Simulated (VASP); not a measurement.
# ScPt3 (Pm-3m) in VASP: single point with r2SCAN

Aim: the single point of ScPt3 with r2SCAN.

Program: VASP 6.6.1. These are calculated values, not measurements. Logs are shortened: lines on timing, memory, paths and dates and some standing lists are left out, and cuts for length are marked.

### 1 The cell of the first run

Symmetry: Pm-3m, No. 221, cubic system. The conventional cell has a = 3.984 Å, b = 3.984 Å, c = 3.984 Å, α = 90.00°, β = 90.00°, γ = 90.00°. Within 3.7 Å of Sc (site symmetry m-3m) lie 12 Pt at 2.82 Å. Pt (site symmetry 4/mmm) has 4 Sc at 2.82 Å and 8 Pt at 2.82 Å within 3.7 Å.

### 2 Single point, r2SCAN

Contents of POSCAR:

```
ScPt3
1.0
    3.9842364800      0.0000000000      0.0000000000
    0.0000000000      3.9842364800      0.0000000000
    0.0000000000      0.0000000000      3.9842364800
Sc Pt
1 3
Direct
    0.0000000000      0.0000000000      0.0000000000
    0.5000000000      0.5000000000      0.0000000000
    0.5000000000      0.0000000000      0.5000000000
    0.0000000000      0.5000000000      0.5000000000
```

Contents of INCAR.step1:

```
ALGO = Normal ; EDIFF = 1E-4
ENCUT = 520 ; GGA = PE
ISMEAR = -1 ; LASPH = T
LCHARG = F ; LREAL = F
LWAVE = T ; NBANDS = 28
NELM = 100 ; PREC = Accurate
SIGMA = 0.03
```

Contents of INCAR.step2:

```
ALGO = Normal ; EDIFF = 1E-6
ENCUT = 520 ; ISIF = 2
ISMEAR = -1 ; ISTART = 1
LASPH = T ; LCHARG = F
LMIXTAU = T ; LREAL = F
LWAVE = F ; METAGGA = R2SCAN
NBANDS = 28 ; NELM = 100
PREC = Accurate ; SIGMA = 0.03
```

Contents of KPOINTS:

```
k-points
0
Gamma
  8 8 8
```

Potentials or basis: VASP PAW PBE potentials, release 64 (Sc_sv, Pt).

Started as:

```sh
> cat potpaw_PBE.64/Sc_sv/POTCAR potpaw_PBE.64/Pt/POTCAR > POTCAR
> cp INCAR.step1 INCAR
> mpirun -np 1 vasp_std > vasp.out
> cp INCAR.step2 INCAR
> mpirun -np 1 vasp_std > vasp.out
```

OUTCAR:

```text
EDIFF = 1E-6
   ENCUT = 520
   ISIF = 2
   ISMEAR = -1
   ISTART = 1
   LASPH = T
   LREAL = F
   METAGGA = R2SCAN
   NELM = 100
   PREC = Accurate

 ion  position               nearest neighbor table
   1  0.000  0.000  0.000-   2 2.82   3 2.82   4 2.82   3 2.82   4 2.82   2 2.82   4 2.82   4 2.82
                             2 2.82   3 2.82   3 2.82   2 2.82
   2  0.500  0.500  0.000-   1 2.82   3 2.82   4 2.82   3 2.82   4 2.82   1 2.82   3 2.82   3 2.82
                             1 2.82   4 2.82   4 2.82   1 2.82
   3  0.500  0.000  0.500-   1 2.82   2 2.82   4 2.82   1 2.82   2 2.82   2 2.82   4 2.82   2 2.82
                             1 2.82   4 2.82   1 2.82   4 2.82
   4  0.000  0.500  0.500-   1 2.82   2 2.82   3 2.82   1 2.82   2 2.82   1 2.82   3 2.82   1 2.82
                             2 2.82   3 2.82   2 2.82   3 2.82

  LATTYP: Found a simple cubic cell.
 ALAT       =     3.9842364800

  Lattice vectors:

 A1 = (   3.9842364800,   0.0000000000,   0.0000000000)
 A2 = (   0.0000000000,   3.9842364800,   0.0000000000)
 A3 = (   0.0000000000,   0.0000000000,   3.9842364800)

Analysis of symmetry for initial positions (statically):
=====================================================================
 Subroutine PRICEL returns:
 Original cell was already a primitive cell.

 Routine SETGRP: Setting up the symmetry group for a
 simple cubic supercell.

 Subroutine GETGRP returns: Found 48 space group operations
 (whereof 48 operations were pure point group operations)
 out of a pool of 48 trial point group operations.

The static configuration has the point symmetry O_h .

Analysis of symmetry for dynamics (positions and initial velocities):
=====================================================================
 Subroutine PRICEL returns:
 Original cell was already a primitive cell.

 Routine SETGRP: Setting up the symmetry group for a
 simple cubic supercell.

 Subroutine GETGRP returns: Found 48 space group operations
 (whereof 48 operations were pure point group operations)
 out of a pool of 48 trial point group operations.

The dynamic configuration has the point symmetry O_h .

 Subroutine INISYM returns: Found 48 space group operations
 (whereof 48 operations are pure point group operations),
 and found     1 'primitive' translations

----------------------------------------------------------------------------------------

                                     Primitive cell

  volume of cell :      63.2463

[... 88 lines left out ...]
   LSORBIT =      F    spin-orbit coupling
   LASPH  =      T    aspherical Exc in radial PAW
   ENCUT  =  520.0 eV  38.22 Ry    6.18 a.u.   7.41  7.41  7.41*2*pi/ulx,y,z
   NELM   =    100;   NELMIN=  2; NELMDL=  0     # of ELM steps
   EDIFF  = 0.1E-05   stopping-criterion for ELM
   LREAL  =      F    real-space projection
   EDIFFG = 0.1E-04   stopping-criterion for IOM
   NSW    =      0    number of steps for IOM
   IBRION =     -1    ionic relax: 0-MD 1-quasi-New 2-CG
   NFREE  =      0    steps in history (QN), initial steepest desc. (CG)
   ISIF   =      2    stress and relaxation
   ISYM   =      2    0-nonsym 1-usesym 2-fastsym
   POTIM  = 0.5000    time-step for ionic-motion
   TEBEG  =    0.0;   TEEND  =   0.0 temperature during run
   PSTRESS=    0.0 pullay stress
   NELECT =      41.0000    total number of electrons
   NUPDOWN=      -1.0000    fix difference up-down
   EMIN   =  10.00;   EMAX   =-10.00  energy-range for DOS
   EFERMI =   0.00;   METHOD = LEGACY
   ISMEAR =    -1;   SIGMA  =   0.03  broadening in eV -4-tet -1-fermi 0-gaus
   EFERMI_NEDOS =   21; number of points for ismear=-14 and -15
   IALGO  =     38    algorithm
   IMIX   =      4    mixing-type and parameters
     AMIX     =   0.40;   BMIX     =  1.00
     AMIX_MAG =   1.60;   BMIX_MAG =  1.00
  volume/ion in A,a.u.               =      15.81       106.70
  Fermi-wavevector in a.u.,A,eV,Ry     =   1.416852  2.677461 27.313264  2.007468
  Thomas-Fermi vector in A             =   2.538143
   LORBIT       =      0    0 simple, 1 ext, 2 COOP (PROOUT), +10 PAW based schemes
   METAGGA = R2SCAN    functional components
   LHFCALC =     F    Hartree Fock is set to
   AEXX    =    0.0000 exact exchange contribution
   IVDW    =     0    specifies the selected vdW correction
   LEPSILON=     F    determine dielectric tensor
   LRPA    =     F    only Hartree local field effects (RPA)
 non-spin polarized calculation
  energy-cutoff  :      520.00
  volume of cell :       63.25
 maximum number of plane-waves:      1743
 NGX is ok and might be reduce to    30
   NGX = 15   NGY = 15   NGZ = 15

 number of electron      41.0000015 magnetization

 Free energy of the ion-electron system (eV)
  ---------------------------------------------------
  ext. energy  EPLUGINS =         0.00000000
  ---------------------------------------------------
  free energy    TOTEN  =      -170.33782131 eV

  energy without entropy =     -170.32617541  energy(sigma->0) =     -170.33199836

 E-fermi :   9.3147     XC(G=0): -13.9227

 val. band max:        9.3142519325   @ k =   0.2500   0.2500   0.1250
 cond. band min:       9.3457396060   @ k =   0.3750   0.3750   0.3750
 fundamental gap:      0.0314876735
 Fermi energy:         9.3146728439

 k-point     1 :       0.0000    0.0000    0.0000
  band No.  band energies     occupation
      1     -41.9264      2.00000
      2     -19.6055      2.00000
      3     -19.6055      2.00000
      4     -19.6055      2.00000
      5       0.0128      2.00000
      6       2.9098      2.00000
[... 733 lines left out ...]
     27      14.6378      0.00000
     28      14.7787      0.00000

 [... further k-points ...]
[... 5 lines left out ...]
  --------------------------------------------------------------------------------------
  -------------------------------------------------------------------------------------
  Total       -0.0148356     -0.0148356     -0.0148356      0.0000000      0.0000000     -0.0000000
  in kB       -0.3758217     -0.3758217     -0.3758217      0.0000000      0.0000000     -0.0000000
  external PRESSURE =      -0.3758217 kB  Pullay stress =       0.0000000 kB

 VOLUME and BASIS-vectors are now :
 -----------------------------------------------------------------------------
  energy-cutoff  :      520.00
  volume of cell :       63.25
      direct lattice vectors                 reciprocal lattice vectors
     3.984236480  0.000000000  0.000000000     0.250989118  0.000000000  0.000000000
     0.000000000  3.984236480  0.000000000     0.000000000  0.250989118  0.000000000
     0.000000000  0.000000000  3.984236480     0.000000000  0.000000000  0.250989118

 POSITION                                       TOTAL-FORCE (eV/Angst)
 -----------------------------------------------------------------------------------
      0.00000      0.00000      0.00000         0.000000      0.000000      0.000000
      1.99212      1.99212      0.00000         0.000000      0.000000      0.000000
      1.99212      0.00000      1.99212         0.000000      0.000000      0.000000
      0.00000      1.99212      1.99212         0.000000      0.000000      0.000000
 -----------------------------------------------------------------------------------
    total drift:                                0.000000      0.000000     -0.000000

  FREE ENERGIE OF THE ION-ELECTRON SYSTEM (eV)
  ---------------------------------------------------
  free  energy   TOTEN  =      -170.3378213103 eV

  energy  without entropy=     -170.3261754094  energy(sigma->0) =     -170.33199836
```

OUTCAR.step1:

```text
EDIFF = 1E-4
   ENCUT = 520
   GGA = PE
   ISMEAR = -1
   LASPH = T
[... 975 lines left out ...]
      0.00000      0.00000      0.00000         0.000000      0.000000      0.000000
      1.99212      1.99212      0.00000         0.000000      0.000000      0.000000
      1.99212      0.00000      1.99212         0.000000      0.000000      0.000000
      0.00000      1.99212      1.99212         0.000000      0.000000      0.000000
 -----------------------------------------------------------------------------------
    total drift:                                0.000000      0.000000     -0.000000

  FREE ENERGIE OF THE ION-ELECTRON SYSTEM (eV)
  ---------------------------------------------------
  free  energy   TOTEN  =       -28.6743424419 eV

  energy  without entropy=      -28.6615608704  energy(sigma->0) =      -28.66795166
```

Wall time 2.4 min (1 thread of AMD EPYC 7R13 (Zen 3), shared host); peak memory 0.18 GiB.

Results:

```yaml
Free_energy: -170.3378 eV
Pressure: 0.0 GPa
```

Levels at points of the mesh, in eV from the Fermi level:
```csv
k point,band 19,band 20,band 21,band 22,band 23,band 24
"(0.00, 0.00, 0.00)",0.50,0.50,2.52,2.52,2.52,3.47
"(0.50, 0.00, 0.00)",-2.04,-0.90,0.50,1.85,1.85,2.86
"(0.50, 0.50, 0.00)",-1.76,-1.64,-1.04,1.99,1.99,2.46
"(0.50, 0.50, 0.50)",0.03,0.03,0.42,0.42,0.42,2.73
```

Caveat: the PAW data sets were made with another functional, which shifts forces and pressure a little; spin-orbit coupling is left out, which moves the levels of the heavy elements.
